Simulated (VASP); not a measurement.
# Y8H8C3 (a cell with a defect) in VASP: notebook, part 2 of 2

VASP 6.6.1. Earlier steps stand in the parts before.

## (3) Single point, LDA

The input, INCAR:

```
SYSTEM = Y8H8C3
PREC = Accurate
ENCUT = 520
EDIFF = 1E-6
ISMEAR = 1
SIGMA = 0.15
LREAL = Auto
LASPH = .True.
NELM = 80
ALGO = Normal
ISIF = 2
LWAVE = .False.
LCHARG = .True.
GGA = CA
LELF = .True.
LVHAR = .True.
NBANDS = 69
```

The input, KPOINTS:

```
Automatic mesh
0
Gamma
  2 2 2
  0 0 0
```

The input, POSCAR:

```
Y8H8C3
1.0
    7.3850851100     -0.0000012400      0.0000000000
   -3.6925436400      6.3956706900      0.0000000000
    0.0000000000      0.0000000000      6.0579089400
H Y C
8 8 3
Direct
    0.1637085434      0.3362626544      0.6201669647
    0.3366433826      0.1633302382      0.3788450805
    0.1668117717      0.8152077334      0.5981646532
    0.3319949459      0.6834264338      0.3971629524
    0.6838208900      0.3316046042      0.6018518991
    0.8156043741      0.1664247681      0.4008508586
    0.6769770222      0.8249467640      0.6483377414
    0.8253341488      0.6765864337      0.3506845384
    0.1400554172      0.3564294167      0.2688085965
    0.3568275690      0.1396636077      0.7302016329
    0.1736534623      0.8506639067      0.2084196069
    0.3343571989      0.6387039941      0.8011483910
    0.6390940271      0.3339672876      0.1978730634
    0.8510529108      0.1732670597      0.7906026729
    0.6492976681      0.8501103432      0.2762359119
    0.8504947923      0.6489023991      0.7227850473
   -0.0112481928      0.5097036955     -0.0039226407
    0.5100922797     -0.0116369918      0.0029467264
    0.3473829128      0.3469936991     -0.0004985219
```

Potentials or basis: VASP PAW LDA potentials, release 64 (H, Y_sv, C).

Run with:

```sh
cat potpaw_LDA.64/H/POTCAR potpaw_LDA.64/Y_sv/POTCAR potpaw_LDA.64/C/POTCAR > POTCAR
mpirun -np 1 vasp_std > vasp.out
```

It took 6.6 min on 1 thread of Oxide Virtual Turin-like, shared host; peak memory 0.33 GiB.

The run converged. Its results:

* Free energy: -122.8963 eV
* Pressure: -5.7 GPa
* Largest force: 1.765 eV/Å
* Band gap on the k mesh: 0.05 eV

Forces on the atoms (eV/Å):
```
H   -0.005 -0.094  0.018
H   -0.079 -0.052 -0.018
H   -0.067 -0.043 -0.021
H   -0.039 -0.120 -0.043
H   -0.084 -0.094  0.043
H   -0.004 -0.080  0.021
H   -0.066 -0.043 -0.059
H   -0.004 -0.079  0.059
Y    0.157 -0.268 -0.079
Y   -0.310  0.002  0.081
Y    0.093 -0.252  0.162
Y    0.062 -0.033  0.002
Y   -0.060  0.037 -0.002
Y   -0.264 -0.047 -0.162
Y    0.019 -0.112 -0.109
Y   -0.106 -0.039  0.110
C    0.004 -0.143 -0.008
C   -0.126 -0.070  0.007
C    0.880  1.530 -0.003
```

Stress tensor (GPa, compression positive):
```
-7.46  1.15 -2.58
 1.15 -6.13  1.49
-2.58  1.49 -3.50
```

Levels at points of the mesh, in eV from the valence-band top:
| k point | band 51 | band 52 | band 53 | band 54 | band 55 | band 56 | band 57 | band 58 |
| --- | --- | --- | --- | --- | --- | --- | --- | --- |
| (0.00, 0.00, 0.00) | -1.06 | -0.75 | -0.60 | -0.36 | 0.05 | 0.50 | 1.53 | 1.59 |
| (0.50, 0.00, 0.00) | -1.13 | -0.76 | -0.36 | -0.02 | 0.05 | 0.85 | 0.91 | 0.99 |
| (0.00, 0.50, 0.00) | -1.13 | -0.76 | -0.36 | -0.02 | 0.05 | 0.85 | 0.91 | 0.99 |
| (0.50, 0.50, 0.00) | -1.13 | -0.45 | -0.34 | -0.18 | 0.07 | 0.19 | 0.91 | 1.17 |
| (0.00, 0.00, 0.50) | -1.11 | -0.93 | -0.04 | -0.03 | 0.17 | 0.52 | 0.70 | 1.09 |
| (0.50, 0.00, 0.50) | -1.07 | -0.99 | -0.30 | 0.00 | 0.31 | 0.45 | 0.53 | 1.08 |
| (0.00, 0.50, 0.50) | -1.07 | -0.99 | -0.30 | 0.00 | 0.31 | 0.45 | 0.53 | 1.08 |
| (0.50, 0.50, 0.50) | -1.01 | -0.70 | -0.49 | -0.45 | 0.15 | 0.56 | 0.72 | 1.00 |

Caveat: the k points lie up to 0.52 Å⁻¹ apart.

## (4) Single point, LDA

The input, INCAR:

```
SYSTEM = Y8H8C3
ALGO = Normal
EDIFF = 1E-6
ENCUT = 520
GGA = CA
ISIF = 2
ISMEAR = 1
LASPH = .True.
LCHARG = .False.
LREAL = Auto
LWAVE = .False.
NBANDS = 69
NELM = 80
PREC = Accurate
SIGMA = 0.15
```

The input, KPOINTS:

```
k-points
0
Gamma
  2 2 2
  0 0 0
```

The input, POSCAR:

```
Y8H8C3
1.0
    7.3850851100     -0.0000012400      0.0000000000
   -3.6925436400      6.3956706900      0.0000000000
    0.0000000000      0.0000000000      6.0579089400
H Y C
8 8 3
Direct
    0.1643741976      0.3368638425      0.6200850883
    0.3373152319      0.1639248593      0.3787699721
    0.1690343158      0.8167494017      0.6017779462
    0.3342179703      0.6849712293      0.4007726138
    0.6854383341      0.3337573108      0.5980880591
    0.8172171669      0.1685757547      0.3970810760
    0.6756962016      0.8235935046      0.6482547095
    0.8240529541      0.6752356760      0.3506119060
    0.1442112055      0.3605103031      0.2687227583
    0.3609780667      0.1437463703      0.7301285054
    0.1666745114      0.8614740304      0.1978048881
    0.3273748490      0.6495189648      0.7905188156
    0.6499802254      0.3269156446      0.2083496158
    0.8619350412      0.1662143222      0.8010638734
    0.6505362602      0.8512748812      0.2761537053
    0.8517326055      0.6500735040      0.7227115897
   -0.0090541374      0.5118196586     -0.0039949428
    0.5122765929     -0.0095158691      0.0028635293
    0.1536251181      0.1531639507     -0.0005787476
```

Potentials or basis: VASP PAW LDA potentials, release 64 (H, Y_sv, C).

Run with:

```sh
cat potpaw_LDA.64/H/POTCAR potpaw_LDA.64/Y_sv/POTCAR potpaw_LDA.64/C/POTCAR > POTCAR
mpirun -np 1 vasp_std > vasp.out
```

OUTCAR:

```text
SYSTEM = Y8H8C3
   EDIFF = 1E-6
   ENCUT = 520
   GGA = CA
   ISIF = 2
   ISMEAR = 1
   LASPH = .True.
   LREAL = Auto
   NELM = 80
   PREC = Accurate

 ion  position               nearest neighbor table
   1  0.164  0.337  0.620-   9 2.15  14 2.23  12 2.25  10 2.58
   2  0.337  0.164  0.379-  10 2.15  11 2.23  13 2.25   9 2.58
   3  0.169  0.817  0.602-  16 2.16  10 2.24  12 2.38  11 2.47
   4  0.334  0.685  0.401-  15 2.16   9 2.23  12 2.37  11 2.52
   5  0.685  0.334  0.598-  16 2.16  10 2.23  13 2.37  14 2.52
   6  0.817  0.169  0.397-  15 2.16   9 2.24  13 2.38  14 2.47
   7  0.676  0.824  0.648-  15 2.28  16 2.28  14 2.38  12 2.39
   8  0.824  0.675  0.351-  16 2.28  15 2.28  11 2.38  13 2.39
   9  0.144  0.361  0.269-   1 2.15   4 2.23   6 2.24  19 2.26  17 2.55   2 2.58  14 3.38  12 3.45
                            13 3.55  11 3.64  12 3.67  15 3.68  15 3.70  14 3.72  11 3.80  13 3.88
  10  0.361  0.144  0.730-   2 2.15   5 2.23   3 2.24  19 2.26  18 2.55   1 2.58  11 3.38  13 3.45
                            12 3.55  14 3.64  13 3.67  16 3.68  16 3.70  11 3.72  14 3.80  12 3.88
  11  0.167  0.861  0.198-   2 2.23   8 2.38   3 2.47  19 2.51   4 2.52  18 2.53  17 2.55  10 3.38
                            12 3.44  13 3.51  16 3.54  15 3.64   9 3.64  10 3.72  16 3.79   9 3.80
  12  0.327  0.650  0.791-   1 2.25   4 2.37   3 2.38   7 2.39  17 2.50  18 2.53  11 3.44   9 3.45
                            14 3.51  16 3.54  10 3.55  15 3.61   9 3.67  15 3.75  10 3.88  14 3.88
  13  0.650  0.327  0.208-   2 2.25   5 2.37   6 2.38   8 2.39  18 2.50  17 2.53  14 3.44  10 3.45
                            11 3.51  15 3.54   9 3.55  16 3.61  10 3.67  16 3.75   9 3.88  11 3.88
  14  0.862  0.166  0.801-   1 2.23   7 2.38   6 2.47  19 2.51   5 2.52  17 2.53  18 2.55   9 3.38
                            13 3.44  12 3.51  15 3.54  16 3.64  10 3.64   9 3.72  15 3.79  10 3.80
  15  0.651  0.851  0.276-   6 2.16   4 2.16   7 2.28   8 2.28  18 2.43  14 3.54  13 3.54  12 3.61
                            11 3.64   9 3.68   9 3.70  16 3.73  12 3.75  14 3.79  11 3.80  13 3.89
  16  0.852  0.650  0.723-   3 2.16   5 2.16   8 2.28   7 2.28  17 2.43  11 3.54  12 3.54  13 3.61
                            14 3.64  10 3.68  10 3.70  15 3.73  13 3.75  11 3.79  14 3.80  12 3.89
  17  0.991  0.512  0.996-  16 2.43  12 2.50  14 2.53  13 2.53  11 2.55   9 2.55
  18  0.512  0.990  0.003-  15 2.43  13 2.50  11 2.53  12 2.53  14 2.55  10 2.55
  19  0.154  0.153  0.999-   9 2.26  10 2.26  14 2.51  11 2.51

  LATTYP: Found a hexagonal cell.
 ALAT       =     7.3850851100
 C/A-ratio  =     0.8202896581

  Lattice vectors:

 A1 = (   7.3850851100,  -0.0000012400,   0.0000000000)
 A2 = (  -3.6925436400,   6.3956706900,   0.0000000000)
 A3 = (   0.0000000000,   0.0000000000,   6.0579089400)

Analysis of symmetry for initial positions (statically):
=====================================================================
 Subroutine PRICEL returns:
 Original cell was already a primitive cell.

 Routine SETGRP: Setting up the symmetry group for a
 hexagonal supercell.

 Subroutine GETGRP returns: Found  1 space group operations
 (whereof  1 operations were pure point group operations)
 out of a pool of 24 trial point group operations.

The static configuration has the point symmetry C_1 .

Analysis of symmetry for dynamics (positions and initial velocities):
=====================================================================
 Subroutine PRICEL returns:
 Original cell was already a primitive cell.

 Routine SETGRP: Setting up the symmetry group for a
 hexagonal supercell.

 Subroutine GETGRP returns: Found  1 space group operations
 (whereof  1 operations were pure point group operations)
 out of a pool of 24 trial point group operations.
[... 104 lines left out ...]
   dimension x,y,z NGXF=   112 NGYF=  112 NGZF=   96
   ions per type =               8   8   3
   NGX,Y,Z   is equivalent  to a cutoff of  12.61, 12.61, 13.17 a.u.
   NGXF,Y,Z  is equivalent  to a cutoff of  25.21, 25.21, 26.35 a.u.
 SYSTEM =  Y8H8C3
   PREC   = accura    normal or accurate (medium, high low for compatibility)
   ISTART =      0    job   : 0-new  1-cont  2-samecut
   ICHARG =      2    charge: 1-file 2-atom 10-const
   ISPIN  =      1    spin polarized calculation?
   LNONCOLLINEAR =      F non collinear calculations
   LSORBIT =      F    spin-orbit coupling
   LASPH  =      T    aspherical Exc in radial PAW
   ENCUT  =  520.0 eV  38.22 Ry    6.18 a.u.  13.73 13.73 11.26*2*pi/ulx,y,z
   NELM   =     80;   NELMIN=  2; NELMDL= -5     # of ELM steps
   EDIFF  = 0.1E-05   stopping-criterion for ELM
   LREAL  =      T    real-space projection
   EDIFFG = 0.1E-04   stopping-criterion for IOM
   NSW    =      0    number of steps for IOM
   IBRION =     -1    ionic relax: 0-MD 1-quasi-New 2-CG
   NFREE  =      0    steps in history (QN), initial steepest desc. (CG)
   ISIF   =      2    stress and relaxation
   ISYM   =      2    0-nonsym 1-usesym 2-fastsym
   POTIM  = 0.5000    time-step for ionic-motion
   TEBEG  =    0.0;   TEEND  =   0.0 temperature during run
   PSTRESS=    0.0 pullay stress
   NELECT =     108.0000    total number of electrons
   NUPDOWN=      -1.0000    fix difference up-down
   EMIN   =  10.00;   EMAX   =-10.00  energy-range for DOS
   EFERMI =   0.00;   METHOD = LEGACY
   ISMEAR =     1;   SIGMA  =   0.15  broadening in eV -4-tet -1-fermi 0-gaus
   EFERMI_NEDOS =   21; number of points for ismear=-14 and -15
   IALGO  =     38    algorithm
   IMIX   =      4    mixing-type and parameters
     AMIX     =   0.40;   BMIX     =  1.00
     AMIX_MAG =   1.60;   BMIX_MAG =  1.00
  volume/ion in A,a.u.               =      15.06       101.63
  Fermi-wavevector in a.u.,A,eV,Ry     =   1.183118  2.235768 19.044996  1.399768
  Thomas-Fermi vector in A             =   2.319359
   LORBIT       =      0    0 simple, 1 ext, 2 COOP (PROOUT), +10 PAW based schemes
   GGA     = CA    functional components
   LHFCALC =     F    Hartree Fock is set to
   AEXX    =    0.0000 exact exchange contribution
   IVDW    =     0    specifies the selected vdW correction
   LEPSILON=     F    determine dielectric tensor
   LRPA    =     F    only Hartree local field effects (RPA)
 non-spin polarized calculation
 Methfessel and Paxton  Order N= 1 SIGMA  =   0.15
  energy-cutoff  :      520.00
  volume of cell :      286.13
 maximum number of plane-waves:      7738
 NGX is ok and might be reduce to    56
   NGX = 27   NGY = 27   NGZ = 23

 number of electron     107.9999999 magnetization

 Free energy of the ion-electron system (eV)
  ---------------------------------------------------
  ext. energy  EPLUGINS =         0.00000000
  ---------------------------------------------------
  free energy    TOTEN  =      -122.89674943 eV

  energy without entropy =     -122.86565719  energy(sigma->0) =     -122.88638535

 E-fermi :   2.9892     XC(G=0): -10.1672

 val. band max:        2.9596226860   @ k =  -0.0000   0.5000   0.5000
 cond. band min:       3.0074523909   @ k =  -0.0000   0.5000   0.0000
 fundamental gap:      0.0478297049
 Fermi energy:         2.9892190190

 k-point     1 :       0.0000    0.0000    0.0000
  band No.  band energies     occupation
      1     -39.1039      2.00000
      2     -39.0915      2.00000
      3     -38.9678      2.00000
      4     -38.9677      2.00000
      5     -38.6168      2.00000
      6     -38.6145      2.00000
[... 541 lines left out ...]
     65       5.8691     -0.00000
     66       5.9473     -0.00000
 [bands above 66 left out]

------------------------ aborting loop because EDIFF is reached ----------------------------------------

  FORCE on cell =-STRESS in cart. coord.  units (eV):
  Direction    XX          YY          ZZ          XY          YZ          ZX
  --------------------------------------------------------------------------------------
  -------------------------------------------------------------------------------------
  Total      -13.3208587    -10.9477108     -6.2572280      2.0570349      2.6552466     -4.6016671
  in kB      -74.5896394    -61.3012884    -35.0371088     11.5182883     14.8679516    -25.7668593
  external PRESSURE =     -56.9760122 kB  Pullay stress =       0.0000000 kB

 VOLUME and BASIS-vectors are now :
 -----------------------------------------------------------------------------
  energy-cutoff  :      520.00
  volume of cell :      286.13
      direct lattice vectors                 reciprocal lattice vectors
     7.385085110 -0.000001240  0.000000000     0.135408067  0.078177914  0.000000000
    -3.692543640  6.395670690  0.000000000     0.000000026  0.156355783  0.000000000
     0.000000000  0.000000000  6.057908940     0.000000000  0.000000000  0.165073462

 POSITION                                       TOTAL-FORCE (eV/Angst)
 -----------------------------------------------------------------------------------
     -0.02997      2.15447      3.75642         0.079203      0.051449      0.017592
      1.88580      1.04841      2.29455         0.005344      0.094089     -0.017820
     -1.76755      5.22366      3.64552         0.039480      0.119445      0.043091
     -0.06106      4.38085      2.42784         0.067864      0.043078      0.020649
      3.82961      2.13460      3.62316         0.003921      0.080041     -0.020927
      5.41275      1.07815      2.40548         0.084128      0.093648     -0.043303
[... 11 lines left out ...]
      0.12580      6.33481      0.01735        -0.001328      0.144821      0.005854
      0.56897      0.97959      6.05440        -0.884122     -1.528641     -0.000604
 -----------------------------------------------------------------------------------
    total drift:                                0.002428      0.014631      0.002076

  FREE ENERGIE OF THE ION-ELECTRON SYSTEM (eV)
  ---------------------------------------------------
  free  energy   TOTEN  =      -122.8967494347 eV

  energy  without entropy=     -122.8656571877  energy(sigma->0) =     -122.88638535
```

It took 7.4 min on 1 thread of Oxide Virtual Turin-like, shared host; peak memory 0.33 GiB.

Results:

```yaml
Free_energy: -122.8967 eV
Pressure: -5.7 GPa
Largest_force: 1.766 eV/Å
Band_gap_on_the_k_mesh: 0.05 eV
```

Forces in eV/Å, atoms in the order of the input:
```
H    0.079  0.051  0.018
H    0.005  0.094 -0.018
H    0.039  0.119  0.043
H    0.068  0.043  0.021
H    0.004  0.080 -0.021
H    0.084  0.094 -0.043
H    0.004  0.079 -0.059
H    0.067  0.043  0.059
Y    0.310 -0.002 -0.079
Y   -0.157  0.268  0.080
Y   -0.063  0.033 -0.003
Y   -0.091  0.253 -0.162
Y    0.264  0.046  0.162
Y    0.060 -0.038  0.002
Y    0.106  0.039 -0.109
Y   -0.019  0.112  0.110
C    0.124  0.071 -0.005
C   -0.001  0.145  0.006
C   -0.884 -1.529 -0.001
```

Caveat: the k points lie up to 0.52 Å⁻¹ apart.

## (5) Single point, LDA

The input, INCAR:

```
  ALGO = Normal
  EDIFF = 1E-6
  ENCUT = 520
  GGA = CA
  ISIF = 2
  ISMEAR = 1
  LASPH = True
  LCHARG = False
  LREAL = Auto
  LWAVE = False
  NBANDS = 69
  NELM = 60
  PREC = Accurate
  SIGMA = 0.15
```

The input, KPOINTS:

```
k-points
0
Gamma
  2 2 2
```

The input, POSCAR:

```
Y8H8C3
1.0
    7.3850851100     -0.0000012400      0.0000000000
   -3.6925436400      6.3956706900      0.0000000000
    0.0000000000      0.0000000000      6.0579089400
H Y C
8 8 3
Direct
    0.1693505681      0.3360733087      0.6194705198
    0.3365661428      0.1688599163      0.3793119082
    0.1700595948      0.8223219215      0.6034311569
    0.3355277640      0.6789685752      0.3956503843
    0.6794671852      0.3350319218      0.6031327041
    0.8228217137      0.1695653314      0.3953511061
    0.6711008542      0.8226686593      0.6383217441
    0.8231646034      0.6706045743      0.3604633252
    0.1505816197      0.3414486600      0.2514712610
    0.3419488298      0.1500844041      0.7473106719
    0.1650545492      0.8490575059      0.2090742883
    0.3278925467      0.6641412000      0.7791290768
    0.6646353834      0.3273948778      0.2196543417
    0.8495508542      0.1645552288      0.7897114413
    0.6620003462      0.8521374982      0.2589202009
    0.8526298210      0.6615024854      0.7398656937
   -0.0043689446      0.5073757158     -0.0037481580
    0.5078699162     -0.0048680384      0.0025340427
    0.0695941065      0.0690980052     -0.0006109369
```

Run with:

```sh
cat potpaw_LDA.64/H/POTCAR potpaw_LDA.64/Y_sv/POTCAR potpaw_LDA.64/C/POTCAR > POTCAR
mpirun -np 1 vasp_std > vasp.out
```

Run time: 4.8 min. Hardware: 1 thread of Oxide Virtual Turin-like, shared host; peak memory 0.3 GiB.

It converged, with:

```yaml
Free_energy: -124.2692 eV
Pressure: -6.5 GPa
Largest_force: 1.324 eV/Å
Band_gap_on_the_k_mesh: zero (bands 54 and 55 overlap by 0.37 eV)
```

Forces in eV/Å, atoms in the order of the input:
```
H    0.122  0.051 -0.006
H   -0.017  0.131  0.006
H    0.008  0.145  0.027
H    0.103 -0.029 -0.064
H   -0.076  0.075  0.064
H    0.121  0.080 -0.027
H   -0.040  0.053 -0.137
H    0.066 -0.008  0.137
Y    0.312 -0.183 -0.220
Y   -0.314  0.179  0.220
Y    0.125 -0.125  0.159
Y   -0.072  0.256 -0.141
Y    0.257  0.066  0.141
Y   -0.171  0.046 -0.159
Y    0.204  0.059 -0.240
Y   -0.051  0.207  0.240
C    0.139  0.017 -0.003
C   -0.055  0.128  0.003
C   -0.662 -1.146  0.000
```

Stress tensor (GPa, compression positive):
```
-6.89  0.40 -0.59
 0.40 -6.43  0.34
-0.59  0.34 -6.27
```

Levels at points of the mesh, in eV from the Fermi level:
| k point | band 50 | band 51 | band 52 | band 53 | band 54 | band 55 | band 56 | band 57 | band 58 | band 59 |
| --- | --- | --- | --- | --- | --- | --- | --- | --- | --- | --- |
| (0.00, 0.00, 0.00) | -1.04 | -1.03 | -0.73 | -0.52 | -0.43 | -0.13 | -0.03 | 1.55 | 1.64 | 1.90 |
| (0.50, 0.00, 0.00) | -1.20 | -1.12 | -0.81 | -0.37 | -0.05 | 0.01 | 0.67 | 0.92 | 1.13 | 1.59 |
| (0.50, 0.50, 0.00) | -1.16 | -0.99 | -0.79 | -0.35 | -0.10 | 0.01 | 0.32 | 1.10 | 1.15 | 1.91 |
| (0.00, 0.00, 0.50) | -1.06 | -0.98 | -0.92 | -0.06 | 0.24 | 0.30 | 0.46 | 0.63 | 1.06 | 1.41 |
| (0.50, 0.00, 0.50) | -1.31 | -1.17 | -0.91 | -0.35 | 0.03 | 0.36 | 0.60 | 0.65 | 1.09 | 1.46 |
| (0.50, 0.50, 0.50) | -1.20 | -1.00 | -0.92 | -0.41 | -0.18 | 0.29 | 0.64 | 0.73 | 0.84 | 1.72 |

Caveat: the k points lie up to 0.52 Å⁻¹ apart.

The gap in the log of VASP goes by the Fermi energy; the results here count the filled bands.